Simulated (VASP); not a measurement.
# BaTe: band edges, masses and strain, part 5 of 6

Wanted: where the band edges of BaTe lie, how heavy the carriers are and how strain moves the gap. The start is a computed cell from the Materials Project.

VASP 6.6.1, plane waves and PAW; the level of theory is named at each step.

So far, least gap on mesh and path (eV): step 3 (bands on a dense mesh, LDA) 0.667; step 5 (bands with spin-orbit coupling, LDA, spin-orbit coupling) 0.624; step 8 (bands on the mesh of the strain series, LDA) 0.661; step 10 (bands of the strained cell, strain hydrostatic -0.5 %, LDA) 0.626.

## Step 12: Bands of the strained cell, strain hydrostatic 0.5 %

Level of this step: LDA; plane waves and PAW (Ba_sv, Te) (VASP).

File INCAR:

```
SYSTEM = BaTe
PREC = Accurate
ENCUT = 400
EDIFF = 1E-06
NELM = 100
ISMEAR = 0
SIGMA = 0.02
LREAL = .FALSE.
ALGO = Normal
GGA = CA
NBANDS = 20
LORBIT = 11
LWAVE = .FALSE.
LCHARG = .FALSE.
KPAR = 4
ISIF = 2
```

File POSCAR:

```
BaTe
1.0
    4.2837783300      0.0000000000      0.0000000000
    0.0000000000      4.2837783300      0.0000000000
    0.0000000000      0.0000000000      4.2837783300
Ba Te
1 1
Direct
    0.0000000000      0.0000000000      0.0000000000
    0.5000000000      0.5000000000      0.5000000000
```

File KPOINTS:

```
Automatic mesh
0
Gamma
6 6 6
0 0 0
```

File KPOINTS_OPT:

```
Line mode
16
Line-mode
Reciprocal
  0.00000000   0.00000000   0.00000000 GAMMA
  0.00000000   0.50000000   0.00000000 X

  0.00000000   0.50000000   0.00000000 X
  0.50000000   0.50000000   0.00000000 M

  0.50000000   0.50000000   0.00000000 M
  0.00000000   0.00000000   0.00000000 GAMMA

  0.00000000   0.00000000   0.00000000 GAMMA
  0.50000000   0.50000000   0.50000000 R

  0.50000000   0.50000000   0.50000000 R
  0.00000000   0.50000000   0.00000000 X

  0.50000000   0.50000000   0.00000000 M
  0.50000000   0.50000000   0.50000000 R
```

The projector-augmented-wave data sets are Ba_sv and Te (LDA family, release 64).

Run with:

```
mpirun -np 4 vasp_std
```

Output:

```text
[... set-up lines as in an earlier step ...]
 entering main loop
       N       E                     dE             d eps       ncg     rms          rms(c)
DAV:   1     0.604926287569E+02    0.60493E+02   -0.51776E+03   800   0.545E+02
DAV:   2    -0.600354762678E+01   -0.66496E+02   -0.61754E+02  1064   0.122E+02
DAV:   3    -0.936450422924E+01   -0.33610E+01   -0.33345E+01  1020   0.251E+01
DAV:   4    -0.944645473602E+01   -0.81951E-01   -0.81881E-01  1028   0.382E+00
[...]
DAV:  10    -0.928868146824E+01    0.75080E-04   -0.16741E-04   900   0.706E-02    0.309E-02
DAV:  11    -0.928868423840E+01   -0.27702E-05   -0.24892E-05   928   0.208E-02    0.243E-02
DAV:  12    -0.928868520271E+01   -0.96431E-06   -0.72291E-07   764   0.359E-03
   1 F= -.92886852E+01 E0= -.92886852E+01  d E =-.740545E-46
 Start KPOINTS_OPT (optional k-point list driver)
k-point batch [1-20\96]
       N       E                     dE             ncg
DAV:   1    -0.643507581370E+03   -0.41761E+04      800
DAV:   2    -0.205983744608E+04   -0.14163E+04     1064
DAV:   3    -0.212884774132E+04   -0.69010E+02      984
DAV:   4    -0.213052708612E+04   -0.16793E+01     1084
DAV:   5    -0.213055357030E+04   -0.26484E-01      944
DAV:   6    -0.213055436868E+04   -0.79839E-03     1000
DAV:   7    -0.213055439969E+04   -0.31011E-04      808
DAV:   8    -0.213055440100E+04   -0.13096E-05      692
DAV:   9    -0.213055440106E+04   -0.55166E-07      500
[...]
k-point batch [81-96\96]
       N       E                     dE             ncg
DAV:   1     0.754323745125E+03   -0.83967E+04      640
DAV:   2    -0.249667719988E+03   -0.10040E+04      920
DAV:   3    -0.296280205508E+03   -0.46612E+02      824
DAV:   4    -0.297064536842E+03   -0.78433E+00      848
DAV:   5    -0.297082043628E+03   -0.17507E-01      764
DAV:   6    -0.297082546902E+03   -0.50327E-03      820
DAV:   7    -0.297082563759E+03   -0.16856E-04      756
DAV:   8    -0.297082564322E+03   -0.56288E-06      564
```

The job ended after 19 s (4 MPI ranks of Intel Xeon Platinum 8488C (Sapphire Rapids), shared host; peak memory 0.64 GiB; 74 s of CPU time).

From OUTCAR (step 12):

```text
  Total       -1.5785841     -1.5785841     -1.5785841      0.0000000      0.0000000      0.0000000
  in kB      -32.1734280    -32.1734280    -32.1734280      0.0000000      0.0000000      0.0000000
  external PRESSURE =     -32.1734280 kB  Pullay stress =       0.0000000 kB

  FREE ENERGIE OF THE ION-ELECTRON SYSTEM (eV)
  ---------------------------------------------------
  free  energy   TOTEN  =        -9.2886852027 eV

  energy  without entropy=       -9.2886852027  energy(sigma->0) =       -9.28868520

[... 3 parts as in an earlier step ...]

[... 1 further part left out ...]
[key lines of the parts left out:]
E-fermi :   3.7016
```

The run ends at a pressure of -3.22 GPa.

## Step 13: Strained cell, atoms relaxed, strain along x -0.5 %

Edit INCAR of step 12 so:

```diff
@@ -10,3 +10,3 @@
 GGA = CA
-NBANDS = 20
+NBANDS = 14
 LORBIT = 11
@@ -15,2 +15,5 @@
 KPAR = 4
+IBRION = 2
+NSW = 30
 ISIF = 2
+EDIFFG = -0.003
```

File POSCAR:

```
BaTe
1.0
    4.2411536700      0.0000000000      0.0000000000
    0.0000000000      4.2624660000      0.0000000000
    0.0000000000      0.0000000000      4.2624660000
Ba Te
1 1
Direct
    0.0000000000      0.0000000000      0.0000000000
    0.5000000000      0.5000000000      0.5000000000
```

KPOINTS is that of step 12.

Run with:

```
mpirun -np 4 vasp_std
```

Output:

```text
[... set-up lines as in an earlier step ...]
 entering main loop
       N       E                     dE             d eps       ncg     rms          rms(c)
DAV:   1     0.687997248983E+02    0.68800E+02   -0.55621E+03  1120   0.786E+02
DAV:   2    -0.554658392470E+01   -0.74346E+02   -0.68838E+02  1494   0.149E+02
DAV:   3    -0.936840455477E+01   -0.38218E+01   -0.37834E+01  1536   0.366E+01
DAV:   4    -0.946756833731E+01   -0.99164E-01   -0.99135E-01  1436   0.612E+00
[...]
DAV:  11    -0.931716725195E+01   -0.81471E-05   -0.90108E-05  1448   0.453E-02    0.180E-02
DAV:  12    -0.931716015045E+01    0.71015E-05   -0.14440E-05  1372   0.209E-02    0.637E-03
DAV:  13    -0.931715932887E+01    0.82158E-06   -0.25136E-06  1386   0.730E-03
   1 F= -.93171593E+01 E0= -.93171593E+01  d E =-.931716E+01
[...]
reached required accuracy - stopping structural energy minimisation
```

Elapsed: 9.8 s, on 4 MPI ranks; peak memory 0.61 GiB; 36 s of CPU time.

From OUTCAR (step 13):

```text
  Total       -1.1889748     -1.3614451     -1.3614451     -0.0000000      0.0000000      0.0000000
  in kB      -24.7216454    -28.3077166    -28.3077166     -0.0000000      0.0000000      0.0000000
  external PRESSURE =     -27.1123595 kB  Pullay stress =       0.0000000 kB

 POSITION                                       TOTAL-FORCE (eV/Angst)
 -----------------------------------------------------------------------------------
      0.00000      0.00000      0.00000         0.000000      0.000000      0.000000
      2.12058      2.13123      2.13123         0.000000      0.000000      0.000000
 -----------------------------------------------------------------------------------
    total drift:                               -0.000000      0.000000      0.000000

  FREE ENERGIE OF THE ION-ELECTRON SYSTEM (eV)
  ---------------------------------------------------
  free  energy   TOTEN  =        -9.3171593289 eV

  energy  without entropy=       -9.3171593289  energy(sigma->0) =       -9.31715933

[... 1 part as in an earlier step ...]

[... 3 further parts left out ...]
[key lines of the parts left out:]
E-fermi :   3.8253
```

The run keeps the 16 symmetry operations of its start, so it cannot find a distortion of lower symmetry.

The forces vanish from the start, and no atom moves.

## Step 14: Bands of the strained cell, strain along x -0.5 %

Edit INCAR of step 13 so:

```diff
@@ -10,3 +10,3 @@
 GGA = CA
-NBANDS = 14
+NBANDS = 20
 LORBIT = 11
@@ -15,5 +15,2 @@
 KPAR = 4
-IBRION = 2
-NSW = 30
 ISIF = 2
-EDIFFG = -0.003
```

POSCAR is that of step 13.

KPOINTS is that of step 13.

File KPOINTS_OPT:

```
Line mode
16
Line-mode
Reciprocal
  0.00000000   0.00000000   0.00000000 GAMMA
  0.00000000   0.00000000   0.50000000 X

  0.00000000   0.00000000   0.50000000 X
  0.00000000   0.50000000   0.50000000 M

  0.00000000   0.50000000   0.50000000 M
  0.00000000   0.00000000   0.00000000 GAMMA

  0.00000000   0.00000000   0.00000000 GAMMA
  0.50000000   0.00000000   0.00000000 Z

  0.50000000   0.00000000   0.00000000 Z
  0.50000000   0.00000000   0.50000000 R

  0.50000000   0.00000000   0.50000000 R
  0.50000000   0.50000000   0.50000000 A

  0.50000000   0.50000000   0.50000000 A
  0.50000000   0.00000000   0.00000000 Z

  0.00000000   0.00000000   0.50000000 X
  0.50000000   0.00000000   0.50000000 R

  0.00000000   0.50000000   0.50000000 M
  0.50000000   0.50000000   0.50000000 A
```

Run with:

```
mpirun -np 4 vasp_std
```

Output:

```text
[... set-up lines as in an earlier step ...]
 entering main loop
       N       E                     dE             d eps       ncg     rms          rms(c)
DAV:   1     0.634766567020E+02    0.63477E+02   -0.53823E+03  1600   0.553E+02
DAV:   2    -0.592148121214E+01   -0.69398E+02   -0.64375E+02  2160   0.121E+02
DAV:   3    -0.940650837526E+01   -0.34850E+01   -0.34568E+01  2040   0.257E+01
DAV:   4    -0.946884880605E+01   -0.62340E-01   -0.62307E-01  2092   0.350E+00
[...]
DAV:  12    -0.931716075881E+01   -0.10736E-05   -0.81664E-07  1672   0.382E-03    0.555E-02
DAV:  13    -0.931715928504E+01    0.14738E-05   -0.29575E-06  1736   0.600E-03    0.419E-03
DAV:  14    -0.931715929521E+01   -0.10168E-07   -0.14660E-07   996   0.147E-03
   1 F= -.93171593E+01 E0= -.93171593E+01  d E =-.927572E-20
 Start KPOINTS_OPT (optional k-point list driver)
k-point batch [1-40\144]
       N       E                     dE             ncg
DAV:   1    -0.133020169811E+04   -0.13193E+05     1600
DAV:   2    -0.405906368563E+04   -0.27289E+04     2144
DAV:   3    -0.419659299615E+04   -0.13753E+03     2052
DAV:   4    -0.419984387014E+04   -0.32509E+01     2112
DAV:   5    -0.419990278273E+04   -0.58913E-01     1928
DAV:   6    -0.419990471863E+04   -0.19359E-02     2036
DAV:   7    -0.419990478812E+04   -0.69493E-04     1800
DAV:   8    -0.419990479067E+04   -0.25531E-05     1368
DAV:   9    -0.419990479081E+04   -0.14038E-06     1120
[...]
k-point batch [121-144\144]
       N       E                     dE             ncg
DAV:   1     0.425777972347E+04   -0.12355E+05      960
DAV:   2     0.274897415807E+04   -0.15088E+04     1340
DAV:   3     0.268076084575E+04   -0.68213E+02     1264
DAV:   4     0.267943579295E+04   -0.13251E+01     1192
DAV:   5     0.267939896577E+04   -0.36827E-01     1212
DAV:   6     0.267939795915E+04   -0.10066E-02     1176
DAV:   7     0.267939792476E+04   -0.34397E-04     1176
DAV:   8     0.267939792357E+04   -0.11806E-05      864
DAV:   9     0.267939792350E+04   -0.75896E-07      744
```

It took 37 s on 4 MPI ranks; peak memory 0.75 GiB.

From OUTCAR (step 14):

```text
  Total       -1.1916395     -1.3641036     -1.3641036      0.0000000      0.0000000      0.0000000
  in kB      -24.7770515    -28.3629946    -28.3629946      0.0000000      0.0000000      0.0000000
  external PRESSURE =     -27.1676802 kB  Pullay stress =       0.0000000 kB

  FREE ENERGIE OF THE ION-ELECTRON SYSTEM (eV)
  ---------------------------------------------------
  free  energy   TOTEN  =        -9.3171592952 eV

  energy  without entropy=       -9.3171592952  energy(sigma->0) =       -9.31715930

[... 2 parts as in an earlier step ...]

[... 2 further parts left out ...]
[key lines of the parts left out:]
E-fermi :   3.8021
```

Electronic bands along the path, in eV, zero at the valence-band top; v1 is the highest filled band, c1 the lowest empty one:

```csv
point,v3,v2,v1,c1,c2,c3,c4
Γ,-0.42,-0.42,-0.37,0.62,0.63,2.14,4.45
0.53 of the way,-2.49,-0.71,-0.66,0.98,2.37,4.12,4.68
X,-3.47,-0.94,-0.88,1.39,4.77,4.79,4.84
0.47 of the way,-2.93,-1.55,-0.57,1.56,3.33,3.66,4.19
M,-2.07,-2.07,0.00,0.79,2.44,2.85,2.85
0.47 of the way,-2.41,-1.66,-0.55,1.63,2.93,3.38,3.44
Γ,-0.42,-0.42,-0.37,0.62,0.63,2.14,4.45
0.53 of the way,-2.47,-0.70,-0.70,0.99,2.38,4.14,4.66
Z,-3.46,-0.93,-0.93,1.41,4.77,4.83,4.85
0.47 of the way,-2.93,-1.54,-0.61,1.59,3.28,3.63,4.15
R,-2.08,-2.06,-0.04,0.81,2.39,2.80,2.82
0.53 of the way,-2.60,-2.59,-2.01,2.31,3.64,3.65,4.91
A,-2.96,-2.96,-2.96,4.63,4.63,4.65,6.21
0.47 of the way,-2.64,-2.25,-1.39,2.40,2.64,3.00,5.55
Z,-3.46,-0.93,-0.93,1.41,4.77,4.83,4.85
jump to X,-3.47,-0.94,-0.88,1.39,4.77,4.79,4.84
0.47 of the way,-2.93,-1.53,-0.61,1.59,3.29,3.62,4.18
R,-2.08,-2.06,-0.04,0.81,2.39,2.80,2.82
jump to M,-2.07,-2.07,0.00,0.79,2.44,2.85,2.85
0.53 of the way,-2.60,-2.60,-2.00,2.31,3.66,3.66,4.96
A,-2.96,-2.96,-2.96,4.63,4.63,4.65,6.21
```

Of the projections kept (Ba, Te), the largest for each band there; the rest of the weight can lie on other orbitals:

```csv
point,v3,v2,v1,c1,c2,c3,c4
Γ,Te 0.95,Te 0.95,Te 0.95,Ba 0.95,Ba 0.95,Ba 0.50,Ba 0.96
X,Te 0.78,Te 0.80,Te 0.81,Ba 1.00,Te 0.85,Ba 0.76,Te 0.59
M,Te 0.85,Te 0.85,Te 1.00,Ba 0.93,Ba 0.76,Ba 0.93,Ba 0.93
Γ,Te 0.95,Te 0.95,Te 0.95,Ba 0.95,Ba 0.95,Ba 0.50,Ba 0.96
Z,Te 0.79,Te 0.80,Te 0.80,Ba 1.00,Te 1.00,Te 0.55,Ba 0.76
R,Te 0.85,Te 0.85,Te 1.00,Ba 0.93,Ba 0.76,Ba 0.93,Ba 0.93
```

For the least gap on mesh and path, step 8 gave 0.661 eV; this run, with strain along x -0.5 %, gives 0.622 eV.

## Step 15: Strained cell, atoms relaxed, strain along x 0.5 %

Edit INCAR of step 14 so:

```diff
@@ -10,3 +10,3 @@
 GGA = CA
-NBANDS = 20
+NBANDS = 14
 LORBIT = 11
@@ -15,2 +15,5 @@
 KPAR = 4
+IBRION = 2
+NSW = 30
 ISIF = 2
+EDIFFG = -0.003
```

Edit POSCAR of step 14 so:

```diff
@@ -2,3 +2,3 @@
 1.0
-    4.2411536700      0.0000000000      0.0000000000
+    4.2837783300      0.0000000000      0.0000000000
     0.0000000000      4.2624660000      0.0000000000
```

KPOINTS is that of step 14.

Run with:

```
mpirun -np 4 vasp_std
```

Output:

```text
[... set-up lines as in an earlier step ...]
 entering main loop
       N       E                     dE             d eps       ncg     rms          rms(c)
DAV:   1     0.689167744946E+02    0.68917E+02   -0.55893E+03  1120   0.789E+02
DAV:   2    -0.538949597242E+01   -0.74306E+02   -0.68929E+02  1496   0.151E+02
DAV:   3    -0.936349486495E+01   -0.39740E+01   -0.39460E+01  1514   0.370E+01
DAV:   4    -0.945704155321E+01   -0.93547E-01   -0.93528E-01  1488   0.594E+00
[...]
DAV:  12    -0.930346459867E+01    0.66885E-05   -0.12847E-05  1402   0.195E-02    0.716E-03
DAV:  13    -0.930346358772E+01    0.10109E-05   -0.27372E-06  1410   0.757E-03    0.401E-03
DAV:  14    -0.930346354316E+01    0.44561E-07   -0.22946E-07   764   0.258E-03
   1 F= -.93034635E+01 E0= -.93034635E+01  d E =-.930346E+01
[...]
reached required accuracy - stopping structural energy minimisation
```

It took 11 s on 4 MPI ranks; peak memory 0.62 GiB; 43 s of CPU time.

OUTCAR, selected parts (step 15):

```text
  Total       -1.5614387     -1.3905698     -1.3905698     -0.0000000      0.0000000      0.0000000
  in kB      -32.1430202    -28.6255964    -28.6255964     -0.0000000      0.0000000      0.0000000
  external PRESSURE =     -29.7980710 kB  Pullay stress =       0.0000000 kB

 POSITION                                       TOTAL-FORCE (eV/Angst)
 -----------------------------------------------------------------------------------
      0.00000      0.00000      0.00000         0.000000      0.000000      0.000000
      2.14189      2.13123      2.13123         0.000000      0.000000      0.000000
 -----------------------------------------------------------------------------------
    total drift:                               -0.000000      0.000000      0.000000

  FREE ENERGIE OF THE ION-ELECTRON SYSTEM (eV)
  ---------------------------------------------------
  free  energy   TOTEN  =        -9.3034635432 eV

  energy  without entropy=       -9.3034635432  energy(sigma->0) =       -9.30346354

[... 2 parts as in an earlier step ...]

[... 2 further parts left out ...]
[key lines of the parts left out:]
E-fermi :   3.7476
```

The forces vanish from the start, and no atom moves.

## Step 16: Bands of the strained cell, strain along x 0.5 %

Edit INCAR of step 15 so:

```diff
@@ -10,3 +10,3 @@
 GGA = CA
-NBANDS = 14
+NBANDS = 20
 LORBIT = 11
@@ -15,5 +15,2 @@
 KPAR = 4
-IBRION = 2
-NSW = 30
 ISIF = 2
-EDIFFG = -0.003
```

POSCAR is that of step 15.

KPOINTS is that of step 15.

KPOINTS_OPT is that of step 14.

Run with:

```
mpirun -np 4 vasp_std
```

Output:

```text
[... set-up lines as in an earlier step ...]
 entering main loop
       N       E                     dE             d eps       ncg     rms          rms(c)
DAV:   1     0.623285893334E+02    0.62329E+02   -0.52845E+03  1600   0.550E+02
DAV:   2    -0.606680965801E+01   -0.68395E+02   -0.63421E+02  2116   0.121E+02
DAV:   3    -0.938431960278E+01   -0.33175E+01   -0.32905E+01  2000   0.251E+01
DAV:   4    -0.945860381979E+01   -0.74284E-01   -0.74242E-01  2124   0.382E+00
[...]
DAV:  10    -0.930346117753E+01    0.76307E-04   -0.16680E-04  1788   0.706E-02    0.315E-02
DAV:  11    -0.930346384325E+01   -0.26657E-05   -0.24661E-05  1872   0.208E-02    0.245E-02
DAV:  12    -0.930346481579E+01   -0.97254E-06   -0.71933E-07  1532   0.363E-03
   1 F= -.93034648E+01 E0= -.93034648E+01  d E =-.393381E-17
 Start KPOINTS_OPT (optional k-point list driver)
k-point batch [1-40\144]
       N       E                     dE             ncg
DAV:   1    -0.135544837925E+04   -0.12890E+05     1600
DAV:   2    -0.410584790497E+04   -0.27504E+04     2152
DAV:   3    -0.424691694486E+04   -0.14107E+03     2000
DAV:   4    -0.425023763874E+04   -0.33207E+01     2096
DAV:   5    -0.425031309878E+04   -0.75460E-01     1976
DAV:   6    -0.425031525175E+04   -0.21530E-02     2028
DAV:   7    -0.425031533237E+04   -0.80626E-04     1760
DAV:   8    -0.425031533563E+04   -0.32518E-05     1356
DAV:   9    -0.425031533577E+04   -0.14072E-06     1144
[...]
k-point batch [121-144\144]
       N       E                     dE             ncg
DAV:   1     0.421638344519E+04   -0.12055E+05      960
DAV:   2     0.273579815160E+04   -0.14806E+04     1384
DAV:   3     0.266891790406E+04   -0.66880E+02     1240
DAV:   4     0.266762151474E+04   -0.12964E+01     1236
DAV:   5     0.266759176169E+04   -0.29753E-01     1160
DAV:   6     0.266759083104E+04   -0.93064E-03     1248
DAV:   7     0.266759079825E+04   -0.32796E-04     1148
DAV:   8     0.266759079709E+04   -0.11579E-05      860
DAV:   9     0.266759079701E+04   -0.74901E-07      720
```

Run time: 36 s. Hardware: 4 MPI ranks; peak memory 0.74 GiB.

OUTCAR, selected parts (step 16):

```text
  Total       -1.5551860     -1.3842605     -1.3842605      0.0000000      0.0000000      0.0000000
  in kB      -32.0143049    -28.4957148    -28.4957148      0.0000000      0.0000000      0.0000000
  external PRESSURE =     -29.6685782 kB  Pullay stress =       0.0000000 kB

  FREE ENERGIE OF THE ION-ELECTRON SYSTEM (eV)
  ---------------------------------------------------
  free  energy   TOTEN  =        -9.3034648158 eV

  energy  without entropy=       -9.3034648158  energy(sigma->0) =       -9.30346482

[... 3 parts as in an earlier step ...]

[... 1 further part left out ...]
[key lines of the parts left out:]
E-fermi :   3.7032
```

The run ends at a pressure of -2.97 GPa.

## Step 17: Deformation of the gap

This step: gap under strain, LDA; plane waves and PAW (VASP 6.6.1).

The slopes are differences of the gaps above.

This step runs nothing: it gathers the runs above.

Linear strain along the axis, or along all three; slopes differ where strain splits an edge or moves it to another point. Gap under strain:

```csv
strain,gap at -0.5 % (eV),gap unstrained (eV),gap at +0.5 % (eV),slope under compression (eV per unit strain),slope under tension (eV per unit strain)
hydrostatic,0.6257,0.6611,0.6951,7.08,6.8
along x,0.6224,0.6611,0.658,7.74,-0.62
```

(Part 5 of 6 ends here.)

[Lines on the potential files, build, host, timing and source positions are cut from VASP's logs without a mark.]

[Logs are printed without paths, hosts, clocks, repeated set-up lines and the standing remarks that a program may print on its own settings, such as how far it seeks lower states.]

[Hosts, paths, dates, database ids (printed as entryN), source tags and the programs' standing remarks are cut or masked in the printed files.]

[In band tables of VASP the shares of atoms and orbitals are scaled to a sum of 1 inside the atoms' spheres.]
